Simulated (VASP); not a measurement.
# Hf2Zr3 in VASP: reference runs

Reference runs on Hf2Zr3: the cell as given.

Everything below comes from runs of VASP 6.6.1. Logs are shortened: lines on timing, memory, paths and dates and some standing lists are left out, and cuts for length are marked.

### Step 1. The cell of the first run

The cell holds a slab with vacuum, 5 atoms: a = 3.219 Å, b = 3.219 Å, c = 25.200 Å, α = 90.00°, β = 90.00°, γ = 120.00°.

### Step 2. Single point, PBE (the (0 0 1) slab of HfZr, cut from the database cell, not relaxed)

Contents of INCAR:

```
ALGO = Normal
DIPOL = 0.5 0.5 0.500
EDIFF = 1E-7
ENCUT = 520
GGA = PE
IDIPOL = 3
ISIF = 2
ISMEAR = -1
LASPH = T
LCHARG = F
LDIPOL = T
LREAL = F
LWAVE = F
NBANDS = 36
NELM = 100
PREC = Accurate
SIGMA = 0.05
```

Contents of KPOINTS:

```
k-points
0
Gamma
  10 10 1
```

Contents of POSCAR:

```
Hf2Zr3
1.0
    3.2188335234      0.0000000000      0.0000000000
   -1.6094167617      2.7875916018      0.0000000000
    0.0000000000      0.0000000000     25.2001790372
Zr Hf
3 2
Direct
    0.0000000000      0.0000000000      0.2976169332
    0.0000000000      0.0000000000      0.5000000000
    0.0000000000      0.0000000000      0.7023830668
    0.3333333300      0.6666666600      0.3988084666
    0.3333333300      0.6666666600      0.6011915334
```

Potentials or basis: VASP PAW PBE potentials, release 64 (Zr_sv, Hf_pv).

On the command line:

```bash
$ cat potpaw_PBE.64/Zr_sv/POTCAR potpaw_PBE.64/Hf_pv/POTCAR > POTCAR
$ mpirun -np 1 vasp_std > vasp.out
```

OUTCAR:

```text
EDIFF = 1E-7
   ENCUT = 520
   GGA = PE
   ISIF = 2
   ISMEAR = -1
   LASPH = T
   LREAL = F
   NELM = 100
   PREC = Accurate

 ion  position               nearest neighbor table
   1  0.000  0.000  0.298-   4 3.16   4 3.16   4 3.16
   2  0.000  0.000  0.500-   4 3.16   5 3.16   4 3.16   5 3.16   4 3.16   5 3.16
   3  0.000  0.000  0.702-   5 3.16   5 3.16   5 3.16
   4  0.333  0.667  0.399-   2 3.16   1 3.16   2 3.16   2 3.16   1 3.16   1 3.16
   5  0.333  0.667  0.601-   2 3.16   3 3.16   2 3.16   2 3.16   3 3.16   3 3.16

  LATTYP: Found a hexagonal cell.
 ALAT       =     3.2188335234
 C/A-ratio  =     7.8289786825

  Lattice vectors:

 A1 = (   3.2188335234,   0.0000000000,   0.0000000000)
 A2 = (  -1.6094167617,   2.7875916018,   0.0000000000)
 A3 = (   0.0000000000,   0.0000000000,  25.2001790372)

Analysis of symmetry for initial positions (statically):
=====================================================================
 Subroutine PRICEL returns:
 Original cell was already a primitive cell.

 Routine SETGRP: Setting up the symmetry group for a
 hexagonal supercell.

 Subroutine GETGRP returns: Found 12 space group operations
 (whereof 12 operations were pure point group operations)
 out of a pool of 24 trial point group operations.

The static configuration has the point symmetry D_3h.

Analysis of symmetry for dynamics (positions and initial velocities):
=====================================================================
 Subroutine PRICEL returns:
 Original cell was already a primitive cell.

 Routine SETGRP: Setting up the symmetry group for a
 hexagonal supercell.

 Subroutine GETGRP returns: Found 12 space group operations
 (whereof 12 operations were pure point group operations)
 out of a pool of 24 trial point group operations.

The dynamic configuration has the point symmetry D_3h.

 Subroutine INISYM returns: Found 12 space group operations
 (whereof 12 operations are pure point group operations),
 and found     1 'primitive' translations

----------------------------------------------------------------------------------------

                                     Primitive cell

  volume of cell :     226.1160

  direct lattice vectors                    reciprocal lattice vectors
     3.218833523  0.000000000  0.000000000     0.310671550  0.179366303  0.000000000
    -1.609416762  2.787591602  0.000000000     0.000000000  0.358732606  0.000000000
     0.000000000  0.000000000 25.200179037     0.000000000  0.000000000  0.039682258

  length of vectors
     3.218833523  3.218833523 25.200179037     0.358732606  0.358732606  0.039682258

  position of ions in fractional coordinates (direct lattice)
     0.000000000  0.000000000  0.297616933
     0.000000000  0.000000000  0.500000000
     0.000000000  0.000000000  0.702383067
     0.333333330  0.666666660  0.398808467
     0.333333330  0.666666660  0.601191533

  ion indices of the primitive-cell ions
   primitive index   ion index
                 1           1
                 2           2
                 3           3
                 4           4
                 5           5

----------------------------------------------------------------------------------------

 KPOINTS: k-points

Automatic generation of k-mesh.
 Grid dimensions read from file:
 generate k-points for:   10   10    1

 Generating k-lattice:

  Cartesian coordinates                     Fractional coordinates (reciprocal lattice)
     0.031067155  0.017936630  0.000000000     0.100000000 -0.000000000  0.000000000
     0.000000000  0.035873261  0.000000000     0.000000000  0.100000000  0.000000000
     0.000000000  0.000000000  0.039682258     0.000000000  0.000000000  1.000000000

  Length of vectors
     0.035873261  0.035873261  0.039682258

  Shift w.r.t. Gamma in fractional coordinates (k-lattice)
     0.000000000  0.000000000  0.000000000

 Subroutine IBZKPT returns following result:
 ===========================================

 Found     14 irreducible k-points:

 Following reciprocal coordinates:
            Coordinates               Weight
  0.000000  0.000000  0.000000      1.000000
  0.100000  0.000000  0.000000      6.000000
  0.200000  0.000000  0.000000      6.000000
  0.300000 -0.000000  0.000000      6.000000
  0.400000  0.000000  0.000000      6.000000
  0.500000  0.000000  0.000000      3.000000
  0.100000  0.100000  0.000000      6.000000
  0.200000  0.100000  0.000000     12.000000
  0.300000  0.100000  0.000000     12.000000
  0.400000  0.100000  0.000000     12.000000
  0.200000  0.200000  0.000000      6.000000
  0.300000  0.200000  0.000000     12.000000
  0.400000  0.200000  0.000000      6.000000
  0.300000  0.300000  0.000000      6.000000
   k-points           NKPTS =     14   k-points in BZ     NKDIM =     14   number of bands    NBANDS=     36
   number of dos      NEDOS =    301   number of ions     NIONS =      5
   total plane-waves  NPLWV = 110592
   dimension x,y,z NGX =    24 NGY =   24 NGZ =  192
   dimension x,y,z NGXF=    48 NGYF=   48 NGZF=  384
   ions per type =               3   2
   NGX,Y,Z   is equivalent  to a cutoff of  12.40, 12.40, 12.67 a.u.
   NGXF,Y,Z  is equivalent  to a cutoff of  24.79, 24.79, 25.33 a.u.
 SYSTEM =  unknown system
   PREC   = accura    normal or accurate (medium, high low for compatibility)
   ISTART =      0    job   : 0-new  1-cont  2-samecut
   ICHARG =      2    charge: 1-file 2-atom 10-const
   ISPIN  =      1    spin polarized calculation?
   LNONCOLLINEAR =      F non collinear calculations
   LSORBIT =      F    spin-orbit coupling
   LASPH  =      T    aspherical Exc in radial PAW
   ENCUT  =  520.0 eV  38.22 Ry    6.18 a.u.   5.98  5.98 46.86*2*pi/ulx,y,z
   NELM   =    100;   NELMIN=  2; NELMDL= -5     # of ELM steps
   EDIFF  = 0.1E-06   stopping-criterion for ELM
   LREAL  =      F    real-space projection
   EDIFFG = 0.1E-05   stopping-criterion for IOM
   NSW    =      0    number of steps for IOM
   IBRION =     -1    ionic relax: 0-MD 1-quasi-New 2-CG
   NFREE  =      0    steps in history (QN), initial steepest desc. (CG)
   ISIF   =      2    stress and relaxation
   ISYM   =      2    0-nonsym 1-usesym 2-fastsym
   POTIM  = 0.5000    time-step for ionic-motion
   TEBEG  =    0.0;   TEEND  =   0.0 temperature during run
   PSTRESS=    0.0 pullay stress
   NELECT =      56.0000    total number of electrons
   NUPDOWN=      -1.0000    fix difference up-down
   EMIN   =  10.00;   EMAX   =-10.00  energy-range for DOS
   EFERMI =   0.00;   METHOD = LEGACY
   ISMEAR =    -1;   SIGMA  =   0.05  broadening in eV -4-tet -1-fermi 0-gaus
   EFERMI_NEDOS =   21; number of points for ismear=-14 and -15
   IALGO  =     38    algorithm
   IMIX   =      4    mixing-type and parameters
     AMIX     =   0.40;   BMIX     =  1.00
     AMIX_MAG =   1.60;   BMIX_MAG =  1.00
  volume/ion in A,a.u.               =      45.22       305.18
  Fermi-wavevector in a.u.,A,eV,Ry     =   1.028080  1.942790 14.380668  1.056949
  Thomas-Fermi vector in A             =   2.162058
   LORBIT       =      0    0 simple, 1 ext, 2 COOP (PROOUT), +10 PAW based schemes
   GGA     = PE    functional components
   LHFCALC =     F    Hartree Fock is set to
   AEXX    =    0.0000 exact exchange contribution
   IVDW    =     0    specifies the selected vdW correction
   LEPSILON=     F    determine dielectric tensor
   LRPA    =     F    only Hartree local field effects (RPA)
 non-spin polarized calculation
  energy-cutoff  :      520.00
  volume of cell :      226.12
 maximum number of plane-waves:      6150
 NGX is ok and might be reduce to    24
   NGX = 11   NGY = 11   NGZ = 93

 dipolmoment           0.000000      0.000000      0.000000 electrons x Angstroem

 number of electron      56.0000003 magnetization

 dipolmoment           0.000000      0.000000     -0.000000 electrons x Angstroem

 Free energy of the ion-electron system (eV)
  ---------------------------------------------------
  ext. energy  EPLUGINS =         0.00000000
  ---------------------------------------------------
  free energy    TOTEN  =       -43.57156847 eV

  energy without entropy =      -43.50598947  energy(sigma->0) =      -43.53877897

 E-fermi :   1.7591     XC(G=0):  -6.4768

 val. band max:        1.7584735579   @ k =   0.1000   0.1000   0.0000
 cond. band min:       1.7636941654   @ k =   0.3000   0.1000   0.0000
 fundamental gap:      0.0052206076
 Fermi energy:         1.7590696134

 k-point     1 :       0.0000    0.0000    0.0000
  band No.  band energies     occupation
      1     -47.2451      2.00000
      2     -47.2451      2.00000
      3     -46.8369      2.00000
      4     -28.9130      2.00000
      5     -28.8912      2.00000
      6     -28.5506      2.00000
[... 28 lines left out ...]
     35       2.8935      0.00000
     36       3.0227      0.00000

 k-point     2 :       0.1000    0.0000    0.0000
  band No.  band energies     occupation
      1     -47.2369      2.00000
      2     -47.2369      2.00000
      3     -46.8285      2.00000
      4     -28.9034      2.00000
      5     -28.8840      2.00000
      6     -28.6029      2.00000
[... 28 lines left out ...]
     35       3.0258      0.00000
     36       3.1150      0.00000

 k-point     3 :       0.2000    0.0000    0.0000
  band No.  band energies     occupation
      1     -47.2153      2.00000
      2     -47.2153      2.00000
      3     -46.8064      2.00000
      4     -28.8782      2.00000
      5     -28.8654      2.00000
      6     -28.7385      2.00000
[... 28 lines left out ...]
     35       3.3352      0.00000
     36       3.6088      0.00000
[... 352 lines left out ...]
 k-point    13 :       0.4000    0.2000    0.0000
  band No.  band energies     occupation
      1     -47.1513      2.00000
      2     -47.1513      2.00000
      3     -46.7410      2.00000
      4     -29.0159      2.00000
      5     -29.0112      2.00000
      6     -28.8105      2.00000
[... 28 lines left out ...]
     35       3.6123      0.00000
     36       3.9023      0.00000

 k-point    14 :       0.3000    0.3000    0.0000
  band No.  band energies     occupation
      1     -47.1487      2.00000
      2     -47.1487      2.00000
      3     -46.7384      2.00000
      4     -28.9643      2.00000
      5     -28.9603      2.00000
      6     -28.8634      2.00000
[... 28 lines left out ...]
     35       3.6371      0.00000
     36       3.8483      0.00000

------------------------ aborting loop because EDIFF is reached ----------------------------------------

 vacuum level on the upper side and lower side of the slab       (xc-potential included)        -0.171        -0.171

  FORCE on cell =-STRESS in cart. coord.  units (eV):
  Direction    XX          YY          ZZ          XY          YZ          ZX
  --------------------------------------------------------------------------------------
  -------------------------------------------------------------------------------------
  Total       -2.0182682     -2.0182682     -2.3362652      0.0000000      0.0000000      0.0000000
  in kB      -14.3007285    -14.3007285    -16.5539421      0.0000000      0.0000000      0.0000000
  external PRESSURE =     -15.0517997 kB  Pullay stress =       0.0000000 kB

 VOLUME and BASIS-vectors are now :
 -----------------------------------------------------------------------------
  energy-cutoff  :      520.00
  volume of cell :      226.12
      direct lattice vectors                 reciprocal lattice vectors
     3.218833523  0.000000000  0.000000000     0.310671550  0.179366303  0.000000000
    -1.609416762  2.787591602  0.000000000     0.000000000  0.358732606  0.000000000
     0.000000000  0.000000000 25.200179037     0.000000000  0.000000000  0.039682258

 POSITION                                       TOTAL-FORCE (eV/Angst)
 -----------------------------------------------------------------------------------
      0.00000      0.00000      7.50000         0.000000     -0.000000      0.590186
      0.00000      0.00000     12.60009         0.000000     -0.000000      0.000000
      0.00000      0.00000     17.70018         0.000000     -0.000000     -0.590186
      0.00000      1.85839     10.05004        -0.000000      0.000000     -0.728603
      0.00000      1.85839     15.15013        -0.000000      0.000000      0.728603
 -----------------------------------------------------------------------------------
    total drift:                               -0.000000      0.000010     -0.000000

  FREE ENERGIE OF THE ION-ELECTRON SYSTEM (eV)
  ---------------------------------------------------
  free  energy   TOTEN  =       -43.5715684726 eV

  energy  without entropy=      -43.5059894686  energy(sigma->0) =      -43.53877897

 vacuum level on the upper side and lower side of the slab         5.882         5.882
```

It took 2 min on 1 thread of Intel Xeon 6975P-C (Granite Rapids), shared host; peak memory 0.36 GiB.

What came out:

```
Free energy            : -43.5716 eV
Largest force          : 0.729 eV/Å
Band gap on the k mesh : none (metal or under the smearing width)
```

Forces on the atoms (eV/Å):
```
Zr   0.000  0.000  0.590
Zr   0.000  0.000  0.000
Zr   0.000  0.000 -0.590
Hf   0.000  0.000 -0.729
Hf   0.000  0.000  0.729
```

Levels at points of the mesh, in eV from the Fermi level:
```tsv
k point	band 24	band 25	band 26	band 27	band 28	band 29	band 30	band 31	band 32	band 33
(0.00, 0.00, 0.00)	-0.10	-0.10	0.36	0.64	0.81	0.89	0.89	0.90	0.90	1.01
(0.50, 0.00, 0.00)	-1.76	-1.27	-1.05	-0.95	0.17	0.48	0.92	1.11	1.46	1.53
```

The run has no spin-orbit coupling, so splittings on Hf are missing.
